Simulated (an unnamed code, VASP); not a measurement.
# CuF2 (CuF2 monolayer): VASP beside the unnamed code, part 3 of 3

Wanted: the spread between two codes on one cell, functional and k mesh. The cell is taken from a series of runs on this material, whose earlier steps may have relaxed, scaled, displaced or heated it; both programs get it as it stands.

VASP 6.6.1 and the unnamed code.

So far: The structure; the unnamed code: single point, LDA, DFT+U, pair 1; VASP: single point, LDA, DFT+U, pair 1; Comparison; the unnamed code: single point, LDA, DFT+U, pair 2.

### Step 6. VASP: single point, LDA, DFT+U, pair 2

Level of this step: LDA, DFT+U (Cu d 4.5 eV), spin-polarised from a ferromagnetic start; plane waves and PAW (Cu, F) (VASP).

The same cell, functional (in two slightly different forms), mesh and smearing now go to VASP, with its own data sets.

Input file INCAR:

```
SYSTEM = CuF2
PREC = Accurate
ENCUT = 520
EDIFF = 1E-06
NELM = 200
ISMEAR = -1
SIGMA = 0.05
LREAL = .FALSE.
ALGO = Normal
GGA = PW92
NBANDS = 36
ISPIN = 2
MAGMOM = 0.7 0.7 0.09 0.09 0.09 0.09
LDAU = .TRUE.
LDAUTYPE = 2
LDAUL = 2 -1
LDAUU = 4.5 0
LDAUJ = 0 0
LDAUPRINT = 1
LASPH = .TRUE.
LMAXMIX = 4
LORBIT = 11
LWAVE = .FALSE.
LCHARG = .FALSE.
ISIF = 2
GGA_COMPAT = .FALSE.
KPAR = 2
```

Input file POSCAR:

```
CuF2
1.0
    3.7327980000      3.7327980000      0.0000000000
    0.0000000000      7.4655960000      0.0000000000
    0.0000000000      0.0000000000     15.0000000000
Cu F
2 4
Direct
    0.0000000000      0.0000000000      0.5000000000
    0.0000000000      0.5000000000      0.5000000000
    0.5000000000      0.7500000000      0.5000000000
    0.5000000000      0.2500000000      0.5000000000
    0.0000000000      0.2500000000      0.5000000000
    0.0000000000      0.7500000000      0.5000000000
```

Input file KPOINTS:

```
Automatic mesh
0
Gamma
9 9 1
0 0 0
```

The projector-augmented-wave data sets are Cu and F (LDA family, release 64).

Command:

```console
$ mpirun -np 2 vasp_std
```

Numbers of over 12 decimals in the logs are rounded to 6 here.

Output:

```text
[banner, memory and clock lines left out]
running    2 mpi-ranks, on    1 nodes
[...]
[... a notice as in an earlier step ...]

 LDA part: xc-table for (Slater(with rela. corr.)+PW92), standard interpolation
 POSCAR, INCAR and KPOINTS ok, starting setup
[...]
entering main loop
       N       E                     dE             d eps       ncg     rms          rms(c)
DAV:   1     0.548612263117E+03    0.54861E+03   -0.18750E+04  2160   0.113E+03
DAV:   2     0.796442434299E+02   -0.46897E+03   -0.41384E+03  2704   0.298E+02
DAV:   3    -0.227774638484E+02   -0.10242E+03   -0.99735E+02  2744   0.163E+02
DAV:   4    -0.280862267677E+02   -0.53088E+01   -0.52884E+01  2940   0.507E+01
[...]
DAV:  24    -0.239737409848E+02   -0.31204E-05   -0.16495E-07  1592   0.516E-03    0.456E-04
DAV:  25    -0.239737429628E+02   -0.19780E-05   -0.11126E-07  1480   0.440E-03    0.416E-04
DAV:  26    -0.239737432628E+02   -0.29998E-06   -0.65805E-08  1592   0.393E-03
   1 F= -.23973743E+02 E0= -.23973382E+02  d E =-.722023E-03  mag=     1.9967
```

From OUTCAR (step 6):

```text
  Total       -4.4146710     -4.4146710     -0.1722396      0.0000000      0.0000000      0.0000000
  in kB      -16.9207145    -16.9207145     -0.6601665      0.0000000      0.0000000      0.0000000
  external PRESSURE =     -11.5005318 kB  Pullay stress =       0.0000000 kB

 POSITION                                       TOTAL-FORCE (eV/Angst)
 -----------------------------------------------------------------------------------
      0.00000      0.00000      7.50000        -0.000000      0.000000      0.000000
      0.00000      3.73280      7.50000        -0.000000     -0.000000      0.000000
      1.86640      7.46560      7.50000        -0.000000      0.000000     -0.000000
      1.86640      3.73280      7.50000        -0.000000      0.000000     -0.000000
      0.00000      1.86640      7.50000         0.000000     -0.000000     -0.000000
      0.00000      5.59920      7.50000         0.000000      0.000000     -0.000000
 -----------------------------------------------------------------------------------
    total drift:                                0.000000      0.000000      0.000000

  FREE ENERGIE OF THE ION-ELECTRON SYSTEM (eV)
  ---------------------------------------------------
  free  energy   TOTEN  =       -23.9737432628 eV

  energy  without entropy=      -23.9730212397  energy(sigma->0) =      -23.97338225

 magnetization (x)
# of ion       s       p       d       tot
------------------------------------------
    1        0.011   0.010   0.792   0.813
    2        0.011   0.010   0.792   0.813
    3        0.006   0.084   0.000   0.091
    4        0.006   0.084   0.000   0.091
    5        0.006   0.084   0.000   0.091
    6        0.006   0.084   0.000   0.091
--------------------------------------------------
tot          0.047   0.359   1.584   1.990

[... 1 part as in an earlier step ...]

[... 2 further parts left out ...]
[key lines of the parts left out:]
E-fermi :  -5.5252
```

### Step 7. Comparison

What differs besides the data sets and the points named for the pairs above, as far as they apply: the data sets hold 66 valence electrons in the unnamed code (on its default PAW (the set named soft_2) files) and 50 in VASP. Total energies have different zeros and are not compared.

The two programs side by side:

```tsv
quantity	unnamed code	VASP	difference
total moment (μB)	1.82	2.00	-0.17
moment on Cu1 (μB)	0.70	0.81	-0.11
moment on Cu2 (μB)	0.70	0.81	-0.11
moment on F3 (μB)	0.09	0.09	0.00
moment on F4 (μB)	0.09	0.09	0.00
moment on F5 (μB)	0.09	0.09	0.00
moment on F6 (μB)	0.09	0.09	0.00
```

Where the cell holds vacuum, a pressure given here is an average over it and none of the material.

### Step 8. The unnamed code: single point, LDA, DFT+U, pair 3

With cell and atoms fixed, the geometry can't cause a difference; cores, projectors, grids and the points listed under the comparison can.

The cell is taken from a series of runs on this material, whose earlier steps may have relaxed, scaled, displaced or heated it; both programs get it as it stands.

Input file input.yaml:

```yaml
crystal:
  lattice:
    - [3.732798, 3.732798, 0.0]
    - [0.0, 7.465596, 0.0]
    - [0.0, 0.0, 15.0]
  atoms:
    - { symbol: Cu, position: [0.0, 0.0, 0.5], spin: 1.0 }
    - { symbol: Cu, position: [0.0, 0.5, 0.5], spin: -1.0 }
    - { symbol: F, position: [0.5, 0.75, 0.5] }
    - { symbol: F, position: [0.5, 0.25, 0.5] }
    - { symbol: F, position: [0.0, 0.25, 0.5] }
    - { symbol: F, position: [0.0, 0.75, 0.5] }
magnetization:
  spin_polarized: true
kpoints:
  mp_grid: { grid: [9, 9, 1] }
hamiltonian:
  xc: lda
  hubbard:
    sites:
      - { species: Cu, l: d, u_eff: 4.5 }
      - { site: 0, l: d, u_eff: 4.5, starting_ns: [{ spin: up, occupation_matrix: cu1_major }, { spin: down, occupation_matrix: cu1_minor }] }
      - { site: 1, l: d, u_eff: 4.5, starting_ns: [{ spin: up, occupation_matrix: cu1_minor }, { spin: down, occupation_matrix: cu1_major }] }
    projectors: ortho-atomic
    occupation_matrices:
      cu1_major:
        matrix:
          - [0.983, 0.0, 0.0, 0.0, 0.0]
          - [0.0, 0.996, 0.0, 0.0, 0.0]
          - [0.0, 0.0, 0.996, 0.0, 0.0]
          - [0.0, 0.0, 0.0, 0.977, 0.0]
          - [0.0, 0.0, 0.0, 0.0, 0.995]
      cu1_minor:
        matrix:
          - [0.981, 0.0, 0.0, 0.0, 0.0]
          - [0.0, 0.997, 0.0, 0.0, 0.0]
          - [0.0, 0.0, 0.997, 0.0, 0.0]
          - [0.0, 0.0, 0.0, 0.309, 0.0]
          - [0.0, 0.0, 0.0, 0.0, 0.996]
scf:
  occupations: { method: fermi_dirac, width: 0.05 }
output:
  eigenvalues: true
```

Command:

```console
$ dft run input.yaml --threads 4 --pin off --max-ram 8192MiB --backend cpu --events-out ev --progress --plain --runs-dir out
```

Output:

```text
[...]
Crystal: 6 atoms, lattice volume = 418.013 Å³
Basis set: ecut = 420 eV, 8171 PW (Γ)
Bands: 41, of which v1, the nominal top of the filled ones, is band 33 counted from 1 (32 counted from 0)
Symmetry: 16 space group operations
[...]
k-points: 15 of 81
[...]
Starting moments: Σ|m| = 2 μB on 2 of 6 sites
[...]
k-point 1 ↑: bands = [... 29 lower, -6.7111, -6.4500, -6.4215, -6.2719, -3.0514, -0.6575, 1.3253, 2.1004, ... 4 higher]
  k-point 2 ↑: bands = [... 29 lower, -6.6085, -6.5794, -6.4701, -6.3707, -3.2412, -0.3399, 1.4648, 2.3066, ... 4 higher]
  k-point 14 ↓: bands = [... 29 lower, -6.5004, -6.4378, -6.4135, -6.3586, -4.1573, 1.8258, 2.0492, 2.4875, ... 4 higher]
Occupation matrices written to <dir>
[key lines of the parts left out:]
SCF converged after 16 iterations
Magnetization: 0.0000 μB (33.0000 up, 33.0000 down)
Free energy (F): -16281.243476 eV
Fermi energy:    -5.120251 eV
```

Elapsed: 8.6 s, on 4 threads of Arm Neoverse V2, shared host; peak memory 0.97 GiB.

### Step 9. VASP: single point, LDA, DFT+U, pair 3

The same cell, functional (in two slightly different forms), mesh and smearing now go to VASP, with its own data sets.

INCAR, as its differences from that of step 6:

```diff
@@ -10,5 +10,5 @@
 GGA = PW92
-NBANDS = 36
+NBANDS = 34
 ISPIN = 2
-MAGMOM = 0.7 0.7 0.09 0.09 0.09 0.09
+MAGMOM = 0.67 -0.67 -0 0 -0 0
 LDAU = .TRUE.
```

POSCAR is that of step 6.

KPOINTS is that of step 6.

Command:

```console
$ mpirun -np 2 vasp_std
```

Output:

```text
[... set-up lines as in an earlier step ...]
 entering main loop
       N       E                     dE             d eps       ncg     rms          rms(c)
DAV:   1     0.549099876799E+03    0.54910E+03   -0.19034E+04  2040   0.120E+03
DAV:   2     0.832055651038E+02   -0.46589E+03   -0.41184E+03  2566   0.311E+02
DAV:   3    -0.226807176609E+02   -0.10589E+03   -0.10357E+03  2618   0.175E+02
DAV:   4    -0.282223128840E+02   -0.55416E+01   -0.55300E+01  2692   0.550E+01
[...]
DAV:  24    -0.242573267765E+02   -0.14191E-05   -0.10133E-07  1482   0.404E-03    0.321E-04
DAV:  25    -0.242573289443E+02   -0.21678E-05   -0.68112E-08  1350   0.280E-03    0.141E-04
DAV:  26    -0.242573290787E+02   -0.13440E-06   -0.27369E-08  1536   0.172E-03
   1 F= -.24257329E+02 E0= -.24257329E+02  d E =-.634025E-10  mag=     0.0000
```

OUTCAR, selected parts (step 9):

```text
  Total       -5.2662178     -5.2662178     -0.1699934      0.0000000      0.0000000      0.0000000
  in kB      -20.1845544    -20.1845544     -0.6515572      0.0000000      0.0000000      0.0000000
  external PRESSURE =     -13.6735553 kB  Pullay stress =       0.0000000 kB

 POSITION                                       TOTAL-FORCE (eV/Angst)
 -----------------------------------------------------------------------------------
      0.00000      0.00000      7.50000        -0.000000     -0.000000     -0.000000
      0.00000      3.73280      7.50000        -0.000000     -0.000000     -0.000000
      1.86640      7.46560      7.50000         0.000000      0.000000     -0.000000
      1.86640      3.73280      7.50000         0.000000     -0.000000      0.000000
      0.00000      1.86640      7.50000         0.000000     -0.000000     -0.000000
      0.00000      5.59920      7.50000        -0.000000      0.000000      0.000000
 -----------------------------------------------------------------------------------
    total drift:                                0.000000      0.000000      0.000000

  FREE ENERGIE OF THE ION-ELECTRON SYSTEM (eV)
  ---------------------------------------------------
  free  energy   TOTEN  =       -24.2573290787 eV

  energy  without entropy=      -24.2573290786  energy(sigma->0) =      -24.25732908

 magnetization (x)
# of ion       s       p       d       tot
------------------------------------------
    1       -0.013  -0.008   0.716   0.695
    2        0.013   0.008  -0.716  -0.695
    3        0.000   0.000   0.000   0.000
    4        0.000   0.000   0.000   0.000
    5        0.000   0.000   0.000   0.000
    6        0.000   0.000   0.000   0.000
--------------------------------------------------
tot          0.000   0.000   0.000   0.000

[... 1 part as in an earlier step ...]

[... 2 further parts left out ...]
[key lines of the parts left out:]
E-fermi :  -5.6391
```

### Step 10. Comparison

What differs besides the data sets and the points named for the pairs above, as far as they apply: the data sets hold 66 valence electrons in the unnamed code (on its default PAW (the set named soft_2) files) and 50 in VASP. Total energies have different zeros and are not compared.

Compared:

```tsv
quantity	unnamed code	VASP	difference
gap on the k mesh (eV)	1.940	2.280	-0.340
moment on Cu1 (μB)	0.67	0.69	-0.03
moment on Cu2 (μB)	-0.67	-0.69	+0.03
```

A gap on the mesh is an upper bound, since the band edges may lie between its points. Where the cell holds vacuum, a pressure given here is an average over it and none of the material.

### Step 11. Other set-ups

Further runs change the set-up of one program: the unnamed code's method, potentials or start, or VASP's data sets, cutoff or form of LDA. The table gives the unnamed code less VASP for each quantity, since a change that brings one quantity closer may part another. Site moments also change with the sphere that a data set brings.

```tsv
run	gap on the k mesh (eV)	moment on Cu1 (μB)	moment on Cu2 (μB)
as above	-0.34	-0.030	0.030
VASP with the data sets Cu_sv_GW and F and a cutoff of 610 eV	-0.59	-0.063	0.063
```

### Step 12. Results

```yaml
difference_in_total_moment_single_point_lda_dft_u_pair_1: -0.17 μB
difference_in_total_moment_single_point_lda_dft_u_pair_2: -0.17 μB
difference_in_gap_on_the_k_mesh_single_point_lda_dft_u_pair_3: -0.34 eV
```

What this shows: The difference in gap on the k mesh is -0.34 eV (single point, LDA, DFT+U, pair 3). The data sets hold unlike numbers of valence electrons (66 in the unnamed code and 50 in VASP), so part of the differences may come from the potentials. Single point, LDA, DFT+U, pair 3, VASP with the data sets Cu_sv_GW and F and a cutoff of 610 eV: the difference in gap on the k mesh goes from -0.34 to -0.59 eV; the difference in moment on Cu1 goes from -0.030 to -0.063 μB; the difference in moment on Cu2 goes from 0.030 to 0.063 μB. Pairs 2 and 3 hold one cell, so they aren't independent. 2 further pairs of this series are not shown here. How closely two codes agree says nothing of how well the functional describes the real material.

[Lines on the potential files, build, host, timing and source positions are cut from VASP's logs without a mark.]

[Logs are printed without paths, hosts, clocks, repeated set-up lines and the standing remarks that a program may print on its own settings, such as how far it seeks lower states.]

[Hosts, paths, dates, database ids (printed as entryN), source tags and the programs' standing remarks are cut or masked in the printed files.]

[VASP runs that did not converge can be left out without a line of their own.]
